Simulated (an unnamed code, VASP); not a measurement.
# TiAl2 in two plane-wave programs, part 3 of 3

Aim: how closely do two programs agree when they are given the same cell, functional and k mesh? Of the first pair: The structure shown is frame 20 of the unnamed code's trajectory.

VASP 6.6.1 and the unnamed code.

So far. Step 3 (VASP: single point, LDA, pair 1): The run ends at a pressure of -5.68 GPa, with forces up to 1.1 eV/Å.

### 6. VASP: single point, LDA, pair 2

Level of this step: LDA; plane waves and PAW (Ti_sv, Al) (VASP).

The same cell, functional (in two slightly different forms), mesh and smearing now go to VASP, with its own data sets.

The input, INCAR:

```
SYSTEM = TiAl2
PREC = Accurate
ENCUT = 400
EDIFF = 1E-06
NELM = 120
ISMEAR = -1
SIGMA = 0.05
LREAL = .FALSE.
ALGO = Normal
GGA = PW92
NBANDS = 96
LASPH = .TRUE.
LORBIT = 11
LWAVE = .FALSE.
LCHARG = .FALSE.
ISIF = 2
GGA_COMPAT = .FALSE.
KPAR = 4
```

The input, POSCAR:

```
TiAl2
1.0
   -1.9795500000     -6.0472000000      0.0000000000
    7.9182000000      0.0000000000      0.0000000000
    3.9591000000      0.0000000000      8.0630000000
Ti Al
8 16
Direct
    0.6866147969      0.1581166385      0.9964343297
    0.6960920757      0.6759945510      0.0087843235
    0.6995550007      0.4107194556      0.5141808260
    0.7007049544      0.9395641606      0.4837285130
    0.3056164837      0.3172367454      0.0186103187
    0.3385778542      0.8335480067      0.9905667866
    0.3176273317      0.5502782457      0.5160983505
    0.3288973409      0.0875244242      0.4806859730
    0.9813857653      0.1241808882      0.2418289718
    0.0268443246      0.6282817020      0.2538189260
    0.0160808308      0.3813815278      0.7409033858
    0.9966143008      0.8903301526      0.7400880566
    0.3736514420      0.9768687130      0.2467835793
    0.3420134938      0.4728031203      0.2530297656
    0.3521692684      0.2083185506      0.7644650874
    0.3464176809      0.7053831496      0.7468195461
    0.6822221855      0.3074413663      0.2367582786
    0.7003834833      0.7889039432      0.2494071685
    0.6647959386      0.5379448520      0.7699603125
    0.6705369427      0.0181030493      0.7638419943
    0.0112371015      0.9910454508      0.0107345901
    0.0211454888      0.5178461698      0.0053451569
    0.0085887684      0.2484247562      0.4791023192
    0.0002095185      0.7449018603      0.5069358799
```

The input, KPOINTS:

```
Automatic mesh
0
Gamma
4 2 2
0 0 0
```

Potentials, in the order of the species: Ti_sv and Al (LDA family, release 64).

Run with:

```console
mpirun -np 4 vasp_std
```

The program printed:

```text
[banner, memory and clock lines left out]
running    4 mpi-ranks, on    1 nodes
[...]
[... a notice as in an earlier step ...]

 [... a notice as in an earlier step ...]

 LDA part: xc-table for (Slater(with rela. corr.)+PW92), standard interpolation
 [... a notice as in an earlier step ...]

 POSCAR, INCAR and KPOINTS ok, starting setup
[...]
entering main loop
       N       E                     dE             d eps       ncg     rms          rms(c)
DAV:   1     0.139206749114E+04    0.13921E+04   -0.55454E+04  2320   0.127E+03
DAV:   2     0.396388564226E+02   -0.13524E+04   -0.13045E+04  2304   0.424E+02
DAV:   3    -0.133286544802E+03   -0.17293E+03   -0.16667E+03  3288   0.137E+02
DAV:   4    -0.157430126193E+03   -0.24144E+02   -0.23817E+02  3480   0.415E+01
[...]
DAV:  18    -0.144008611147E+03   -0.46996E-05   -0.72207E-05  3464   0.518E-02    0.237E-02
DAV:  19    -0.144008603887E+03    0.72602E-05   -0.34110E-05  3064   0.484E-02    0.668E-03
DAV:  20    -0.144008603695E+03    0.19142E-06   -0.45134E-06  2640   0.122E-02
   1 F= -.14400860E+03 E0= -.14397135E+03  d E =-.745135E-01
```

OUTCAR, selected parts (step 6):

```text
  Total      -12.7228619    -10.6109510    -14.5329514     -0.6212371      0.8323963     -0.0003962
  in kB      -52.7980566    -44.0339286    -60.3096689     -2.5780452      3.4543254     -0.0016441
  external PRESSURE =     -52.3805514 kB  Pullay stress =       0.0000000 kB

 POSITION                                       TOTAL-FORCE (eV/Angst)
 -----------------------------------------------------------------------------------
      3.83779     -4.15210      8.03425         0.484812     -0.881445     -0.049900
      4.00949     -4.20941      0.07083        -0.386700     -0.134620     -0.246305
      3.90305     -4.23035      4.14584         0.018164      0.238280     -0.632867
      7.96771     -4.23730      3.90030        -0.559296      0.527502      0.970256
      1.98064     -1.84812      0.15005         0.343344     -0.627246     -1.001743
      9.85172     -2.04745      7.98694         0.386558      0.745619      0.647038
      5.77174     -1.92076      4.16130         0.990765     -0.461971     -0.993819
      1.94505     -1.98891      3.87577         0.247633      0.325147      1.014019
     -0.00199     -5.93464      1.94987        -0.124985     -1.165881      0.068097
      5.92661     -0.16233      2.04654         0.301293      0.262415      0.094208
      5.92133     -0.09724      5.97390        -0.264559      0.465529      1.222979
      8.00705     -6.02673      5.96733        -0.543941     -0.665650      0.361270
      7.97242     -2.25955      1.98982        -0.843676      0.325322      0.148693
      4.06849     -2.06822      2.04018        -0.655809     -1.019371     -0.137445
[...]
-----------------------------------------------------------------------------------
    total drift:                                0.000412     -0.000891      0.000376

  FREE ENERGIE OF THE ION-ELECTRON SYSTEM (eV)
  ---------------------------------------------------
  free  energy   TOTEN  =      -144.0086036951 eV

  energy  without entropy=     -143.9340901612  energy(sigma->0) =     -143.97134693

[... 2 parts as in an earlier step ...]

[... 1 further part left out ...]
[key lines of the parts left out:]
E-fermi :   8.2036
```

The run ends at a pressure of -5.24 GPa, with forces up to 1.6 eV/Å.

### 7. Side by side

Forces on 9 of the 24 atoms, those with the largest forces and the largest differences (eV/Å; atoms numbered as in POSCAR):

```
atom         unnamed x, y, z            VASP x, y, z
 Ti1   0.483, -0.874, -0.049   0.485, -0.881, -0.050
 Ti4    -0.556, 0.525, 0.964    -0.559, 0.528, 0.970
 Ti5   0.342, -0.630, -0.998   0.343, -0.627, -1.002
 Ti7   0.986, -0.459, -0.989   0.991, -0.462, -0.994
Al11    -0.264, 0.462, 1.218    -0.265, 0.466, 1.223
Al13    -0.837, 0.318, 0.148    -0.844, 0.325, 0.149
Al14  -0.654, -1.019, -0.137  -0.656, -1.019, -0.137
Al18     0.216, 1.462, 0.468     0.215, 1.465, 0.471
Al20    0.694, 0.413, -0.961    0.697, 0.411, -0.965
```

The forces differ by 3.0 meV/Å r.m.s., which is 0.5 % of the r.m.s. force of 0.581 eV/Å (both taken over all components).

### 8. The unnamed code: dynamics, LDA

One frame of this run of dynamics is then solved in both programs, so the motion causes no difference.

The structure compared here is frame 60 of the unnamed code's trajectory.

This is the run of step 2 again, met here at its other cell.

### 9. VASP: single point, LDA, pair 3

The same cell, functional (in two slightly different forms), mesh and smearing now go to VASP, with its own data sets.

INCAR is that of step 6.

The input, POSCAR:

```
TiAl2
1.0
   -1.9795500000     -6.0472000000      0.0000000000
    7.9182000000      0.0000000000      0.0000000000
    3.9591000000      0.0000000000      8.0630000000
Ti Al
8 16
Direct
    0.7051769414      0.1788644862      0.0067508372
    0.7055521564      0.6568428088      0.0059662657
    0.7105981281      0.4199017337      0.5029680020
    0.7041276955      0.9415377705      0.5019253380
    0.3381902368      0.3224702879      0.0063984869
    0.3112187459      0.8177224939      0.9987663401
    0.3589997023      0.5756392943      0.5031519286
    0.3371261080      0.0857360231      0.4931007069
    0.0052897209      0.1323587065      0.2426994915
    0.0129261476      0.6447322703      0.2630125264
    0.0290011906      0.3972837280      0.7604655835
    0.0170784826      0.8883110241      0.7370254248
    0.3563465736      0.9287634935      0.2572546199
    0.3421924196      0.4594451805      0.2549630411
    0.3354927901      0.2014086237      0.7494822027
    0.3811122503      0.7188020315      0.7456766712
    0.6414583609      0.2817331321      0.2438313283
    0.6404367310      0.7716455996      0.2693322585
    0.6843337412      0.5610921134      0.7374684361
    0.6862101468      0.0503505855      0.7617570383
    0.0239385170      0.9984992828      0.0117545579
    0.0198597698      0.5221544632      0.9782329158
    0.0199824712      0.2697097473      0.4904823267
    0.0206217754      0.7677220649      0.4734740171
```

KPOINTS is that of step 6.

Run with:

```console
mpirun -np 4 vasp_std
```

The program printed:

```text
[... set-up lines as in an earlier step ...]
 entering main loop
       N       E                     dE             d eps       ncg     rms          rms(c)
DAV:   1     0.138914595359E+04    0.13891E+04   -0.55499E+04  2328   0.127E+03
DAV:   2     0.407474056088E+02   -0.13484E+04   -0.13015E+04  2304   0.424E+02
DAV:   3    -0.133300189005E+03   -0.17405E+03   -0.16789E+03  3344   0.137E+02
DAV:   4    -0.157200886714E+03   -0.23901E+02   -0.23581E+02  3488   0.414E+01
[...]
DAV:  17    -0.143762515631E+03   -0.93983E-05   -0.96700E-05  3464   0.719E-02    0.308E-02
DAV:  18    -0.143762501694E+03    0.13937E-04   -0.48293E-05  3048   0.574E-02    0.515E-03
DAV:  19    -0.143762502168E+03   -0.47381E-06   -0.75309E-06  2944   0.167E-02
   1 F= -.14376250E+03 E0= -.14372408E+03  d E =-.768485E-01
```

Parts of OUTCAR (step 9):

```text
  Total      -11.4599304    -10.0539190    -13.5968056     -0.3686413      0.5382089      1.2248663
  in kB      -47.5570714    -41.7223251    -56.4247976     -1.5298086      2.2334900      5.0830198
  external PRESSURE =     -48.5680647 kB  Pullay stress =       0.0000000 kB

 POSITION                                       TOTAL-FORCE (eV/Angst)
 -----------------------------------------------------------------------------------
      0.04708     -4.26435      0.05443        -0.374094      0.154124     -0.663179
      3.82796     -4.26662      0.04811         1.024497     -0.025792     -0.282722
      3.90950     -4.29713      4.05543         0.169552      0.388981      0.018553
      8.04860     -4.25800      4.04702        -0.510784     -0.246814     -0.373663
      1.90925     -2.04510      0.05159         0.539764      0.556966     -0.354057
      9.81303     -1.88200      8.05305         0.605570     -0.964760      0.070629
      5.83940     -2.17094      4.05691         0.393076      1.907690      0.762459
      1.96375     -2.03867      3.97587         0.195998      0.636857      0.271122
      1.99844     -0.03199      1.95689         0.133413     -0.324495      0.391074
      6.12082     -0.07817      2.12067        -1.748334      0.287102     -1.066654
      6.09912     -0.17538      6.13163        -0.960996      0.157600     -0.887547
      9.91797     -0.10328      5.94264        -0.145617     -0.028917      0.400429
      7.66723     -2.15490      2.07424         1.828979     -0.320874     -0.427933
      3.97002     -2.06931      2.05577        -0.338932     -0.495738     -0.490052
[...]
-----------------------------------------------------------------------------------
    total drift:                                0.000823      0.001098      0.000440

  FREE ENERGIE OF THE ION-ELECTRON SYSTEM (eV)
  ---------------------------------------------------
  free  energy   TOTEN  =      -143.7625021680 eV

  energy  without entropy=     -143.6856536337  energy(sigma->0) =     -143.72407790

[... 2 parts as in an earlier step ...]

[... 1 further part left out ...]
[key lines of the parts left out:]
E-fermi :   8.2094
```

The run ends at a pressure of -4.86 GPa, with forces up to 2.1 eV/Å.

### 10. Side by side

Forces on 7 of the 24 atoms, those with the largest forces and the largest differences (eV/Å; atoms numbered as in POSCAR):

```
atom         unnamed x, y, z            VASP x, y, z
 Ti6    0.606, -0.965, 0.071    0.606, -0.965, 0.071
 Ti7     0.392, 1.899, 0.758     0.393, 1.908, 0.762
Al10   -1.742, 0.285, -1.062   -1.748, 0.287, -1.067
Al11   -0.958, 0.159, -0.883   -0.961, 0.158, -0.888
Al13   1.821, -0.325, -0.426   1.829, -0.321, -0.428
Al18  -0.428, -1.539, -1.208  -0.429, -1.551, -1.213
Al24     0.651, 0.072, 1.604     0.654, 0.072, 1.611
```

The forces differ by 3.3 meV/Å r.m.s., which is 0.5 % of the r.m.s. force of 0.671 eV/Å (both taken over all components).

### 11. Outcome

```
r.m.s. force difference (single point, LDA, pair 1) : 0.74 % of the r.m.s. force
r.m.s. force difference (single point, LDA, pair 2) : 0.51 % of the r.m.s. force
r.m.s. force difference (single point, LDA, pair 3) : 0.50 % of the r.m.s. force
```

In words: The r.m.s. force difference is 0.74 % of the r.m.s. force (single point, LDA, pair 1), within the 3 % picked in this series as the mark of a large difference. How closely two codes agree says nothing of how well the functional describes the real material.

[Lines on the potential files, build, host, timing and source positions are cut from VASP's logs without a mark.]

[Logs are printed without paths, hosts, clocks, repeated set-up lines and the standing remarks that a program may print on its own settings, such as how far it seeks lower states.]

[Hosts, paths, dates, database ids (printed as entryN), source tags and the programs' standing remarks are cut or masked in the printed files.]

[VASP runs that did not converge can be left out without a line of their own.]
